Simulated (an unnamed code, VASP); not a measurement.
# Cross-check of Zr5Ge3 (P6_3/mcm) between VASP and the unnamed code, part 2 of 2

One calculation is typed for both programs; each brings its own data sets. How far apart do they land? The cell is taken from a series of runs on this material, whose earlier steps may have relaxed, scaled, displaced or heated it; both programs get it as it stands.

VASP 6.6.1 and the unnamed code.

So far: Set-up; VASP: relaxation of cell and atoms, PBE.

### Step 3. The unnamed code: relaxation of cell and atoms, PBE

Level of this step: the unnamed code beside VASP: Kohn-Sham DFT, plane waves, PBE (unnamed code).

The unnamed code runs on its default PAW (the set named soft_2) files.

The same cell, functional, mesh and smearing now go to the unnamed code.

File input.yaml:

```yaml
crystal:
  lattice:
    - [8.0772282, 0.0, 0.0]
    - [-4.0386141, 6.9950848, 0.0]
    - [0.0, 0.0, 5.6199342]
  atoms:
    - { symbol: Zr, position: [0.0, 0.74588944, 0.75] }
    - { symbol: Zr, position: [0.0, 0.25411056, 0.25] }
    - { symbol: Zr, position: [0.74588944, 0.74588944, 0.25] }
    - { symbol: Zr, position: [0.74588944, 0.0, 0.75] }
    - { symbol: Zr, position: [0.25411056, 0.25411056, 0.75] }
    - { symbol: Zr, position: [0.25411056, 0.0, 0.25] }
    - { symbol: Zr, position: [0.33333333, 0.66666667, 0.5] }
    - { symbol: Zr, position: [0.66666667, 0.33333333, 0.0] }
    - { symbol: Zr, position: [0.66666667, 0.33333333, 0.5] }
    - { symbol: Zr, position: [0.33333333, 0.66666667, 0.0] }
    - { symbol: Ge, position: [0.38805351, 0.0, 0.75] }
    - { symbol: Ge, position: [0.38805351, 0.38805351, 0.25] }
    - { symbol: Ge, position: [0.0, 0.61194649, 0.25] }
    - { symbol: Ge, position: [0.0, 0.38805351, 0.75] }
    - { symbol: Ge, position: [0.61194649, 0.61194649, 0.75] }
    - { symbol: Ge, position: [0.61194649, 0.0, 0.25] }
basis:
  ecutwfc: 420
  xc_grid: 2
hamiltonian:
  xc: pbe
kpoints:
  mp_grid: { grid: [6, 6, 7] }
scf:
  occupations: { method: fermi_dirac, width: 0.05 }
  max_iter: 150
output:
  forces: true
  stress: true
relax:
  f_tol: 0.01
  max_steps: 60
  cell: {}
checkpoint:
  write: "../pbe.run"
  compress: false
  write_wavefunctions: false
  write_every: 100000
```

Command:

```bash
dft run input.yaml --threads 4 --pin off --max-ram 5652MiB --backend cpu --events-out ev --progress --plain --runs-dir out
```

Numbers of over 12 decimals in the logs are rounded to 6 here.

What it wrote:

```text
Engine: dft, aarch64-unknown-linux-gnu
Pseudopotentials: kind: paw
Pseudopotential: Zr, paw, valence charge 12, recommended cutoff 420 eV (normal), Zr.paw
Pseudopotential: Ge, paw, valence charge 14, recommended cutoff 420 eV (normal), Ge.paw
Functional definition: PBE
  parameter kappa = 0.804
  parameter beta = 0.066725
  exchange = pbe_x(kappa = kappa, mu = beta*pi^2/3)
  correlation = pbe_c(beta = beta)
Crystal: 16 atoms, lattice volume = 317.531 Å³
Basis set: ecut = 420 eV, 6229 PW (Γ), exchange–correlation on 108×108×80 points (8 copies of the dense FFT grid, shifted against one another)
Bands: 123, of which v1, the nominal top of the filled ones, is band 102 counted from 1 (101 counted from 0)
Symmetry: 24 space group operations
Space group: P63/mcm (ITA 193), of the structure as read, at distance tolerance 6.8e-5 Å
k-points: 28 of 252
Non-local potential: Zr, projectors of the file, l = 0: 3, l = 1: 2, l = 2: 2, l = 3: 2
Non-local potential: Ge, projectors of the file, l = 0: 2, l = 1: 2, l = 2: 3, l = 3: 1
PAW form: soft (Blöchl's): semilocal exchange-correlation on the pseudo side does not see the compensation charge
PAW one-centre angular grid: Zr, 590 points (default); XC on 64 Gauss nodes
PAW one-centre angular grid: Ge, 590 points (default); XC on 64 Gauss nodes
Initial density: superposition of atomic densities (neutral atoms: chi_scale 0, normalization atom), corrected by the library's trained network
Initial wavefunctions: pseudopotential atomic-orbital guess
Functional: x = pbe(κ = 0.804, μ = 0.219515), c = pbe(β = 0.066725)
SCF iter   1: F=—  HF=-67621.300848 eV  |F-HF|=—  |Δ(HF+E_count)|=         —  Δρ=5.13e-3  dr2=4.48e-1  ethr=1.77e-3  ⟨swp⟩=5.2  Hψ=13116  notcnv=0  defer=15
preconditioner: auto → Kerker (q_TF=auto, 2.534 Å⁻¹)  [metal: Δε(μ)=0.021 eV  Ē_g=19.470 eV  σ=0.050 eV  W_gap=0.10  n_scr=82 (ndim 8)  ℏωp=28.3 eV  f_vac=0.000  D(μ)=7.85/eV (n_scr^D=44)]
SCF iter   2: F=—  HF=-67621.262259 eV  |F-HF|=—  |Δ(HF+E_count)|=   3.86e-2  Δρ=2.03e-3  dr2=6.14e-2  ethr=2.19e-4  ⟨swp⟩=2.0  Hψ=4162  notcnv=0  defer=169
SCF iter   3: F=—  HF=-67621.257105 eV  |F-HF|=—  |Δ(HF+E_count)|=   5.15e-3  Δρ=9.57e-4  dr2=1.16e-2  ethr=3.01e-5  ⟨swp⟩=2.0  Hψ=3497  notcnv=0  defer=169
SCF iter   4: F=—  HF=-67621.254776 eV  |F-HF|=—  |Δ(HF+E_count)|=   2.33e-3  Δρ=2.59e-4  dr2=7.41e-4  ethr=5.71e-6  ⟨swp⟩=2.0  Hψ=3979  notcnv=0  defer=169
SCF iter   5: F=—  HF=-67621.254685 eV  |F-HF|=—  |Δ(HF+E_count)|=   9.02e-5  Δρ=1.42e-4  dr2=7.96e-5  ethr=3.63e-7  ⟨swp⟩=2.0  Hψ=5000  notcnv=0  defer=169
SCF iter   6: F=—  HF=-67621.254815 eV  |F-HF|=—  |Δ(HF+E_count)|=   1.29e-4  Δρ=5.36e-5  dr2=1.50e-5  ethr=3.90e-8  ⟨swp⟩=2.0  Hψ=5044  notcnv=0  defer=170
SCF iter   7: F=—  HF=-67621.254664 eV  |F-HF|=—  |Δ(HF+E_count)|=   1.51e-4  Δρ=1.36e-5  dr2=7.46e-7  ethr=7.38e-9  ⟨swp⟩=2.0  Hψ=4011  notcnv=0  defer=170
SCF iter   8: F=-67621.254664 eV  HF=-67621.254664 eV  |F-HF|=1.00e-9  |Δ(HF+E_count)|=   6.74e-8  Δρ=3.11e-6  dr2=2.66e-8  ethr=4.90e-11  ⟨swp⟩=4.0  Hψ=10197  notcnv=0
SCF 1 converged in 8 iterations: F = -67621.254664 eV  dr2 = 2.66e-8
  greatest PAW one-centre occupation: 0.998 electrons in one spin orbital (limit 2), on the Ge atom at site 15 (counted from 0), in its partial waves of l = 2
relax step   1: F+E_penalty+E_count = -67621.25466361 eV  Δ(F+E_penalty+E_count) = +0.000e0 eV  max|allowed force component| = 7.015e-2 eV/Å  Δτ_max = 0.0000 Å  P = +0.901 GPa  Ω = 317.531 Å³  (8 SCF iters, dr2 threshold 1.00e-7 eV, accepted)
[...]
relax step   3: F+E_penalty+E_count = -67621.26173836 eV  Δ(F+E_penalty+E_count) = -7.075e-3 eV  max|allowed force component| = 1.144e-2 eV/Å  Δτ_max = 0.0083 Å  P = +0.001 GPa  Ω = 319.562 Å³  energy of the carried Pulay correction = -3.539e-4 eV  (9 SCF iters, accepted)
[...]
relax step   4: F+E_penalty+E_count = -67621.26177180 eV  Δ(F+E_penalty+E_count) = -3.344e-5 eV  max|allowed force component| = 5.308e-3 eV/Å  Δτ_max = 0.0015 Å  P = -0.009 GPa  Ω = 319.617 Å³  energy of the carried Pulay correction = -3.635e-4 eV  (7 SCF iters, dr2 threshold 8.18e-9 eV, accepted)
[...]
relax step   5: F+E_penalty+E_count = -67621.26213626 eV  Δ(F+E_penalty+E_count) = -3.645e-4 eV  max|allowed force component| = 5.310e-3 eV/Å  Δτ_max = 0.0000 Å  P = -0.009 GPa  Ω = 319.617 Å³  stress off target by 9.81e-3 GPa  SCF on the basis re-selected at this cell (its energy is not comparable with the rows above)  (5 SCF iters)
basis re-selected at this cell: Δ(F+E_penalty+E_count) = -3.645e-4 eV, ΔP = +0.000 GPa vs the last step (what re-selecting the basis moved, of the pressure what is left beyond the Pulay correction that the steps carried, after the strain that the cell walked since its last selection, with what the two solves' SCF thresholds leave and, on support functions, any second-order correction that the steps lacked; it is no measure of the basis error at this ecutwfc). The dense FFT grid was sized anew with the basis: this SCF ran on 60×60×40 points, the steps before it on 54×54×40, so part of this shift can come from that change (see relax.cell in the input reference). [rest of the remark cut]
SCF converged after 5 iterations
Free energy (F): -67621.262136 eV
Harris-Foulkes:  -67621.262136 eV  (|F-HF|=1.46e-11)
Internal energy: -67621.187162 eV  (E = F + TS)
E sigma→0 (E₀):  -67621.224649 eV
Entropy (-TS):   -0.074974 eV (-4.686 meV/atom)
Fermi energy:    14.089509 eV
--- Per-component energies (eV) ---
  E_band       = -1348.988727
  E_kinetic    = 4011.165884
  E_local      = -19643.391223  (includes V_loc(G=0)·N_el)
  E_nonlocal   = 3310.672077
  E_hartree    = 7985.302090
  E_xc         = -2080.318408
  E_vxc        = -2311.328530  (∫ρ·V_xc dr)
  E_paw        = -41662.184863  (= ΣΔE_a)
  E_vpaw       = -2686.713095  (= ΣTr[D̂ρ^β])
  E_aug_tail   = 0.002209  (compensation charges beyond the density's cutoff)
  E_ewald      = -19542.434926
  E_smearing   = -0.074974  (= −TS)
  E_closure    = 0.000000  (closes the sum)
  Σ components = -67621.262136   (vs F -67621.262136, Δ=0.00e0)
--- Forces (eV/Å), atoms counted from 1 ---
  atom   1  Zr    -0.00150607     0.00260859     0.00000000
  atom   2  Zr     0.00150607    -0.00260859     0.00000000
  atom   3  Zr     0.00150607     0.00260859     0.00000000
  atom   4  Zr     0.00301214     0.00000000     0.00000000
  atom   5  Zr    -0.00150607    -0.00260859     0.00000000
  atom   6  Zr    -0.00301214     0.00000000     0.00000000
  atom   7  Zr    -0.00000000     0.00000000    -0.00000000
  atom   8  Zr    -0.00000000    -0.00000000    -0.00000000
  atom   9  Zr     0.00000000    -0.00000000     0.00000000
  atom  10  Zr     0.00000000     0.00000000     0.00000000
  atom  11  Ge    -0.00531009     0.00000000     0.00000000
  atom  12  Ge    -0.00265505    -0.00459867     0.00000000
  atom  13  Ge    -0.00265505     0.00459867     0.00000000
  atom  14  Ge     0.00265505    -0.00459867     0.00000000
  atom  15  Ge     0.00265505     0.00459867     0.00000000
  atom  16  Ge     0.00531009     0.00000000     0.00000000
  max |Σ_I F_I| component: 9.54e-18 eV/Å
--- Stress (GPa, compression-positive) ---
       -0.008726      -0.000000       0.000000
       -0.000000      -0.008726       0.000000
        0.000000       0.000000      -0.009814
  P = ⅓ Tr σ = -0.0091 GPa (-0.091 kbar)
--- Relaxed structure (4 steps of the walk, 3 accepted, 1 SCFs on fresh bases) ---
  F+E_penalty+E_count = -67621.26213626 eV   max|allowed force component| = 5.310e-3 eV/Å   (the final SCF, on the basis selected at the relaxed cell)
  cell:  # Å, volume = 319.6166 Å³
    - [8.097948, 0.0, 0.0]
    - [-4.048974, 7.013029, 0.0]
    - [0.0, 0.0, 5.627931]
  atoms:
    - { symbol: Zr, position: [1.1102230246251565e-16, 0.746734, 0.75] }
    - { symbol: Zr, position: [0.0, 0.253266, 0.25] }
    - { symbol: Zr, position: [0.746734, 0.746734, 0.25] }
    - { symbol: Zr, position: [0.746734, 0, 0.75] }
    - { symbol: Zr, position: [0.253266, 0.253266, 0.75] }
    - { symbol: Zr, position: [0.253266, 0, 0.25] }
    - { symbol: Zr, position: [0.333333, 0.666667, 0.5] }
    - { symbol: Zr, position: [0.666667, 0.333333, 0] }
    - { symbol: Zr, position: [0.666667, 0.333333, 0.5] }
    - { symbol: Zr, position: [0.333333, 0.666667, 0] }
    - { symbol: Ge, position: [0.388321, 0, 0.75] }
    - { symbol: Ge, position: [0.388321, 0.388321, 0.25] }
    - { symbol: Ge, position: [1.1102230246251565e-16, 0.611679, 0.25] }
    - { symbol: Ge, position: [5.551115123125783e-17, 0.388321, 0.75] }
    - { symbol: Ge, position: [0.611679, 0.611679, 0.75] }
    - { symbol: Ge, position: [0.611679, 0, 0.25] }
```

Elapsed: 81 s, on 4 threads of Arm Neoverse V2, shared host.

The column dr2 measures how far the density is from self-consistency, as an energy; F and HF (Harris–Foulkes) agree once it is small.

### Step 4. Side by side

Known differences besides the potentials themselves: the cutoff is 420 eV in the unnamed code and 500 eV in VASP; the unnamed code adds a Pulay correction to the stress that steers its cell, VASP none. Total energies have different zeros and are not compared.

Both answers:

| quantity | unnamed code | VASP | difference |
| --- | --- | --- | --- |
| volume (Å³) | 319.62 | 319.72 | -0.03 % |
| edge a after relaxation, in the typed setting (Å) | 8.098 | 8.098 | -0.01 % |
| edge c after relaxation, in the typed setting (Å) | 5.628 | 5.629 | -0.02 % |

### Step 5. Summary of results

```yaml
difference_in_volume_relaxation_of_cell_and_atoms_pbe: -0.032 %
```

What this shows: The difference in volume is -0.032 % (relaxation of cell and atoms, PBE), within the 1.2 % picked in this series as the mark of a large difference, as far as the stopping tolerances let one tell. How closely two codes agree says nothing of how well the functional describes the real material.

[Lines on the potential files, build, host, timing and source positions are cut from VASP's logs without a mark.]

[Logs are printed without paths, hosts, clocks, repeated set-up lines and the standing remarks that a program may print on its own settings, such as how far it seeks lower states.]

[Hosts, paths, dates, database ids (printed as entryN), source tags and the programs' standing remarks are cut or masked in the printed files.]

[VASP runs that did not converge can be left out without a line of their own.]
